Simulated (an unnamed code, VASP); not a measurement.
# Ta27HN27: VASP beside the unnamed code, part 2 of 2

Aim: how closely do two programs agree when they are given the same cell, functional and k mesh?  The structure shown is the end of the VASP relaxation below.

VASP 6.6.1 and the unnamed code.

So far: Set-up; VASP: relaxation, PBEsol.

## Step 3: unnamed code: single point, PBEsol

Level of this step: the unnamed code beside VASP: Kohn-Sham DFT, plane waves, PBEsol (unnamed code).

The unnamed code runs on its default PAW (the set named soft_2) files.

The same cell, functional, mesh and smearing now go to the unnamed code, which takes its cutoff from its data sets.

input.yaml

```yaml
crystal:
  lattice:
    - [8.77489131, 0.0, 0.0]
    - [-4.38744566, 7.59927879, 0.0]
    - [0.0, 0.0, 8.60565884]
  atoms:
    - { symbol: Ta, position: [0.99505153, 0.99082713, 0.16725532] }
    - { symbol: Ta, position: [0.99939919, 0.99931316, 0.50082135] }
    - { symbol: Ta, position: [0.99939686, 0.99933172, 0.83397848] }
    - { symbol: Ta, position: [0.99516171, 0.33696492, 0.1673092] }
    - { symbol: Ta, position: [0.99941739, 0.33278022, 0.50085148] }
    - { symbol: Ta, position: [0.99937769, 0.33267356, 0.83398149] }
    - { symbol: Ta, position: [0.99936365, 0.66599119, 0.16738058] }
    - { symbol: Ta, position: [0.99969967, 0.66613591, 0.50092082] }
    - { symbol: Ta, position: [0.9996833, 0.66615803, 0.83383446] }
    - { symbol: Ta, position: [0.33299929, 0.99910701, 0.16739694] }
    - { symbol: Ta, position: [0.3328929, 0.99938724, 0.50095483] }
    - { symbol: Ta, position: [0.33285824, 0.99930953, 0.83393419] }
    - { symbol: Ta, position: [0.3413444, 0.33706803, 0.16733156] }
    - { symbol: Ta, position: [0.33272222, 0.33269242, 0.50082921] }
    - { symbol: Ta, position: [0.33268141, 0.33265511, 0.83397977] }
    - { symbol: Ta, position: [0.33302683, 0.66664324, 0.16750447] }
    - { symbol: Ta, position: [0.33287981, 0.66626238, 0.50102105] }
    - { symbol: Ta, position: [0.33283962, 0.66614133, 0.83394948] }
    - { symbol: Ta, position: [0.66537263, 0.99905625, 0.16744662] }
    - { symbol: Ta, position: [0.6659761, 0.9993112, 0.50084613] }
    - { symbol: Ta, position: [0.66593772, 0.99931319, 0.83398796] }
    - { symbol: Ta, position: [0.66605632, 0.33267197, 0.16734559] }
    - { symbol: Ta, position: [0.66597936, 0.33252372, 0.50089438] }
    - { symbol: Ta, position: [0.66598807, 0.33249453, 0.83375181] }
    - { symbol: Ta, position: [0.66604308, 0.66613922, 0.16734974] }
    - { symbol: Ta, position: [0.66604175, 0.6661234, 0.50094379] }
    - { symbol: Ta, position: [0.66600403, 0.66611293, 0.8338009] }
    - { symbol: "N", position: [0.22285327, 0.10930792, 0.99984435] }
    - { symbol: "N", position: [0.2230017, 0.10918656, 0.33509494] }
    - { symbol: "N", position: [0.22131862, 0.11049568, 0.6674655] }
    - { symbol: "N", position: [0.22285133, 0.44626123, 0.99992556] }
    - { symbol: "N", position: [0.22294818, 0.44651952, 0.33514897] }
    - { symbol: "N", position: [0.22132483, 0.44350822, 0.66741415] }
    - { symbol: "N", position: [0.22204781, 0.77730302, 0.00076464] }
    - { symbol: "N", position: [0.22207868, 0.7774431, 0.33405185] }
    - { symbol: "N", position: [0.22169943, 0.77719468, 0.66740143] }
    - { symbol: "N", position: [0.55479719, 0.11004034, 0.00072512] }
    - { symbol: "N", position: [0.55477669, 0.11010287, 0.33399432] }
    - { symbol: "N", position: [0.55521082, 0.11066338, 0.66741131] }
    - { symbol: "N", position: [0.55559326, 0.44413632, 0.00052149] }
    - { symbol: "N", position: [0.55546629, 0.44410447, 0.33411781] }
    - { symbol: "N", position: [0.55459056, 0.44364091, 0.66739059] }
    - { symbol: "N", position: [0.55470216, 0.77723749, 0.00077958] }
    - { symbol: "N", position: [0.55481841, 0.77737292, 0.33411247] }
    - { symbol: "N", position: [0.55521157, 0.77722018, 0.66735879] }
    - { symbol: "N", position: [0.8858191, 0.10926302, 0.99996525] }
    - { symbol: "N", position: [0.88565736, 0.1092401, 0.33508514] }
    - { symbol: "N", position: [0.8886238, 0.11064285, 0.66734608] }
    - { symbol: "N", position: [0.88804132, 0.44407408, 0.00056978] }
    - { symbol: "N", position: [0.8879683, 0.44396888, 0.33405118] }
    - { symbol: "N", position: [0.88844379, 0.44379746, 0.66737376] }
    - { symbol: "N", position: [0.88804623, 0.77665458, 0.00050581] }
    - { symbol: "N", position: [0.88801417, 0.776725, 0.33406953] }
    - { symbol: "N", position: [0.88847402, 0.77721231, 0.66733416] }
    - { symbol: H, position: [0.11058048, 0.22154746, 0.17172417] }
hamiltonian:
  xc: pbesol
  pseudopotentials: { kind: paw }
kpoints:
  mp_grid: { grid: [3, 3, 2] }
scf:
  occupations: { method: methfessel_paxton, width: 0.15 }
  n_extra_bands: 17
output:
  forces: true
  eigenvalues: true
```

Command:

```bash
$ dft run input.yaml --threads 8 --pin off --max-ram 18432MiB --backend cpu --events-out ev --progress --plain --runs-dir out
```

Numbers of over 12 decimals in the logs are rounded to 6 here.

What it wrote:

```text
scf.n_extra_bands = 17 over 244 filled bands (N_el = 487.0): the run solves 261 bands
Engine: dft, aarch64-unknown-linux-gnu
Pseudopotentials: kind: paw
Pseudopotential: Ta, paw, valence charge 13, recommended cutoff 420 eV (normal), Ta.paw
Pseudopotential: N, paw, valence charge 5, recommended cutoff 420 eV (normal), N.paw
Pseudopotential: H, paw, valence charge 1, recommended cutoff 420 eV (normal), H.paw
Functional definition: PBEsol
  exchange = pbesol_x
  correlation = pbesol_c
Crystal: 55 atoms, lattice volume = 573.850 Å³
Basis set: ecut = 420 eV, 11267 PW (Γ), exchange–correlation on 120×120×120 points (8 copies of the dense FFT grid, shifted against one another)
Bands: 261, of which v1, the nominal top of the filled ones, is band 244 counted from 1 (243 counted from 0)
Symmetry: 1 space group operations
Space group: P1 (ITA 1), of the structure as read, at distance tolerance 8.3e-5 Å
k-points: 10 of 18 (time reversal used)
Non-local potential: Ta, projectors of the file, l = 0: 3, l = 1: 2, l = 2: 2, l = 3: 1
Non-local potential: N, projectors of the file, l = 0: 2, l = 1: 2, l = 2: 1
Non-local potential: H, projectors of the file, l = 0: 2, l = 1: 1
PAW form: soft (Blöchl's): semilocal exchange-correlation on the pseudo side does not see the compensation charge
PAW frozen core: Ta, regenerated for the run's functional, and the local potential with it (the file was generated under x = pbe(κ = 0.804, μ = 0.219515), c = pbe(β = 0.066725))
PAW frozen core: N, regenerated for the run's functional, and the local potential with it (the file was generated under x = pbe(κ = 0.804, μ = 0.219515), c = pbe(β = 0.066725))
PAW one-centre angular grid: Ta, 590 points (default); XC on 64 Gauss nodes
PAW one-centre angular grid: N, 110 points (default); XC on 64 Gauss nodes
PAW one-centre angular grid: H, 110 points (default); XC on 64 Gauss nodes
Initial density: superposition of atomic densities (neutral atoms: chi_scale 0, normalization atom), corrected by the library's trained network
Initial wavefunctions: pseudopotential atomic-orbital guess
Functional: x = pbesol(κ = 0.804, μ = 0.123457), c = pbesol(β = 0.046)
SCF iter   1: F=—  HF=-275081.498156 eV  |F-HF|=—  |Δ(HF+E_count)|=         —  Δρ=1.86e-2  dr2=2.18e0  ethr=1.77e-3  ⟨swp⟩=5.7  Hψ=10275  notcnv=0
preconditioner: auto → Resta (q_TF=auto, 2.655 Å⁻¹)  ε∞=9.7  [insulator: Δε(μ)=0.126 eV  Ē_g=8.673 eV  σ=0.150 eV  W_gap=0.65  n_scr=198 (ndim 8)  ℏωp=25.5 eV  f_vac=0.000  D(μ)=6.53/eV (n_scr^D=26)  ε∞_Penn≈9.7]
SCF iter   2: F=—  HF=-275081.039657 eV  |F-HF|=—  |Δ(HF+E_count)|=   4.58e-1  S|Δr|=    0.00e0  Δρ=4.74e-3  dr2=7.93e-2  ethr=4.47e-4  ⟨swp⟩=2.0  Hψ=4606  notcnv=0  defer=36
SCF iter   3: F=—  HF=-275081.036413 eV  |F-HF|=—  |Δ(HF+E_count)|=   3.24e-3  S|Δr|=    0.00e0  Δρ=2.57e-3  dr2=2.40e-2  ethr=1.63e-5  ⟨swp⟩=2.0  Hψ=3602  notcnv=0  defer=36
SCF iter   4: F=—  HF=-275081.033712 eV  |F-HF|=—  |Δ(HF+E_count)|=   2.70e-3  S|Δr|=    0.00e0  Δρ=3.27e-4  dr2=7.86e-4  ethr=4.92e-6  ⟨swp⟩=2.0  Hψ=4681  notcnv=0  defer=36
SCF iter   5: F=—  HF=-275081.033599 eV  |F-HF|=—  |Δ(HF+E_count)|=   1.14e-4  S|Δr|=    0.00e0  Δρ=1.19e-4  dr2=6.79e-5  ethr=1.61e-7  ⟨swp⟩=2.0  Hψ=3631  notcnv=0  defer=36
SCF iter   6: F=—  HF=-275081.034870 eV  |F-HF|=—  |Δ(HF+E_count)|=   1.27e-3  S|Δr|=    0.00e0  Δρ=3.22e-5  dr2=7.30e-6  ethr=1.40e-8  ⟨swp⟩=2.0  Hψ=3936  notcnv=0  defer=40
SCF iter   7: F=—  HF=-275081.034869 eV  |F-HF|=—  |Δ(HF+E_count)|=   8.96e-7  S|Δr|=    0.00e0  Δρ=1.09e-5  dr2=5.93e-7  ethr=1.50e-9  ⟨swp⟩=2.0  Hψ=3901  notcnv=0  defer=40
SCF iter   8: F=—  HF=-275081.034869 eV  |F-HF|=—  |Δ(HF+E_count)|=   1.86e-8  S|Δr|=    0.00e0  Δρ=3.11e-6  dr2=1.02e-7  ethr=2.05e-11  ⟨swp⟩=11.5  Hψ=10337  notcnv=0
SCF iter   9: F=-275081.034869 eV  HF=-275081.034869 eV  |F-HF|=1.51e-9  |Δ(HF+E_count)|=   1.12e-8  S|Δr|=    0.00e0  Δρ=7.48e-7  dr2=3.56e-9  ethr=2.05e-11  ⟨swp⟩=4.0  Hψ=8152  notcnv=0
SCF 1 converged in 9 iterations: F = -275081.034869 eV  dr2 = 3.56e-9
  greatest PAW one-centre occupation: 1.000 electrons in one spin orbital (limit 2), on the Ta atom at site 3 (counted from 0), in its partial waves of l = 0
SCF converged after 9 iterations
Stability not checked: this state was not tested for a lower state beside it, because cold or Methfessel-Paxton smearing, or corrected tetrahedra, fill the levels in a way that the test cannot read (fill_not_monotonic; see scf.lower_state_search)
Free energy (F): -275081.034869 eV
Harris-Foulkes:  -275081.034869 eV  (|F-HF|=1.51e-9)
Internal energy: -275081.023898 eV  (E = F + TS)
E sigma→0 (E₀):  -275081.032126 eV
Entropy (-TS):   -0.010971 eV (-0.199 meV/atom)
Fermi energy:    20.774586 eV
Step filling:    the computed levels leave a gap of 0.0945 eV = 0.6 smearing widths at the electron count; against every level under it full and every level over it empty, smearing changes F+E_penalty+E_count by -0.996 meV and its σ→0 estimate by +1.746 meV
--- Per-component energies (eV) ---
  E_band       = -1301.094179
  E_kinetic    = 13523.738062
  E_local      = -16053.689366  (includes V_loc(G=0)·N_el)
  E_nonlocal   = 1697.249451
  E_hartree    = 5407.959341
  E_xc         = -7524.877015
  E_vxc        = -7633.001666  (∫ρ·V_xc dr)
  E_paw        = -226680.574269  (= ΣΔE_a)
  E_vpaw       = -3651.309626  (= ΣTr[D̂ρ^β])
  E_aug_tail   = 0.003471  (compensation charges beyond the density's cutoff)
  E_ewald      = -45457.360696
  E_core_change = 6.527123  (= ΣΔE_core)
  E_smearing   = -0.010971  (= −TS)
  E_closure    = 0.000000  (closes the sum)
  Σ components = -275081.034869   (vs F -275081.034869, Δ=0.00e0)
--- Forces (eV/Å), atoms counted from 1 ---
  atom   1  Ta     0.01383976     0.08720732     0.02601450
  atom   2  Ta    -0.00165664     0.01337129    -0.01225289
  atom   3  Ta    -0.00321656     0.00961319    -0.00710775
  atom   4  Ta     0.06984741    -0.04447744     0.01602617
  atom   5  Ta     0.00705134    -0.01435064    -0.01581470
  atom   6  Ta     0.00699066     0.00155354     0.00005420
  atom   7  Ta     0.01100644     0.01933351    -0.00259599
  atom   8  Ta    -0.01152006     0.00695823    -0.00509932
  atom   9  Ta     0.00095380    -0.00195068    -0.00403424
  atom  10  Ta     0.00329997    -0.00404669     0.00581112
  atom  11  Ta     0.00200764    -0.01293333    -0.01251579
  atom  12  Ta    -0.00643701     0.00005453     0.00155782
  atom  13  Ta    -0.07492991    -0.05326662     0.00755683
  atom  14  Ta    -0.00746581     0.00132690    -0.00455728
  atom  15  Ta    -0.00300834     0.00344675    -0.00128460
  atom  16  Ta    -0.00200275    -0.00173529    -0.00942513
  atom  17  Ta     0.00212099    -0.00181193    -0.02484188
  atom  18  Ta    -0.00316756     0.00329287     0.00306224
  atom  19  Ta     0.02047525     0.00536520    -0.00421008
  atom  20  Ta    -0.00342611     0.00358665     0.01694755
  atom  21  Ta     0.01450421    -0.00332549    -0.01591079
  atom  22  Ta    -0.00271038    -0.00284191    -0.00199026
  atom  23  Ta     0.00064887    -0.00168996     0.00466959
  atom  24  Ta    -0.00153859     0.00071501     0.01426246
[...]
atom  48  N     -0.00411901    -0.00366882     0.00978013
  atom  49  N      0.01183467    -0.00812562     0.01859233
  atom  50  N      0.01778184     0.00459829    -0.01187975
  atom  51  N     -0.00112096    -0.00598562     0.00139048
  atom  52  N      0.00043011     0.00938153     0.02724206
  atom  53  N      0.01072681     0.00670454    -0.01419973
  atom  54  N     -0.01207391     0.01063652     0.00781845
  atom  55  H     -0.00511589     0.00721505    -0.04500877
  max |Σ_I F_I| component: 1.52e-6 eV/Å
--- Band table (eV; the first three rows and the last of 10) ---
  k-point 0: bands = [... 240 lower, 20.5517, 20.5523, 20.5732, 20.6664, 20.6667, 21.2946, 21.4185, 21.4539, ... 13 higher]
  k-point 1: bands = [... 240 lower, 20.0678, 20.1078, 20.2877, 20.2879, 22.0292, 22.0301, 22.1108, 22.1112, ... 13 higher]
  k-point 2: bands = [... 240 lower, 19.7214, 19.7269, 19.7312, 20.8190, 20.9440, 21.7703, 21.8553, 21.8638, ... 13 higher]
  k-point 9: bands = [... 240 lower, 19.7146, 19.7941, 19.9199, 20.7244, 21.7878, 21.8265, 21.9348, 21.9586, ... 13 higher]
```

Wall time 72 s (8 threads of Arm Neoverse N1, shared host); peak memory 5.8 GiB.

In the SCF lines HF is the Harris–Foulkes energy and dr2 the Hartree energy of the density residual, in eV; the loop may stop once dr2 is under the threshold and the program's other checks hold. Hψ counts applications of the Hamiltonian.

## Step 4: Side by side

Known differences besides the PAW data sets themselves: the data sets hold 487 valence electrons in the unnamed code (default PAW (the set named soft_2) files) and 271 in VASP; the cutoff is 420 eV in the unnamed code and 400 eV in VASP (PREC = Normal, projectors in real space); the unnamed code makes its cores anew for this functional, VASP keeps those of its PBE data sets. Total energies have different zeros and are not compared.

At this near-relaxed geometry the largest component of a force difference is 89 meV/Å.

## Step 5: Further runs

The difference is large enough to ask for its cause, so further runs change the set-up of one program at a time, as the table lists.

| run | r.m.s. force difference (meV/Å) |
| --- | --- |
| as above | 14 |
| cores kept as stored, as VASP does, whose cores stay as stored | 14 |
| norm-conserving potentials (cutoff 1143 eV) | 15 |

Wall times of the further runs, in the table's order: the unnamed code 63 s and the unnamed code 4.2 min, on 8 threads of Arm Neoverse N1, shared host.

## Step 6: Summary of results

| Quantity | Value |
| --- | --- |
| r.m.s. force difference (single point, PBEsol) | 14 meV/Å |

The r.m.s. force difference is 14 meV/Å (single point, PBEsol), beyond the 12 meV/Å picked in this series as the mark of a large difference. For single point, PBEsol: no further run halves the r.m.s. force difference; only the unnamed code's side was varied. 1 further run on this material is not shown. Differences of this kind measure data sets and numerical settings, not the functional's error against experiment.

[Lines on the potential files, build, host, timing and source positions are cut from VASP's logs without a mark.]

[Logs are printed without paths, hosts, clocks, repeated set-up lines and the standing remarks that a program may print on its own settings, such as how far it seeks lower states.]

[Hosts, paths, dates, database ids (printed as entryN), source tags and the programs' standing remarks are cut or masked in the printed files.]
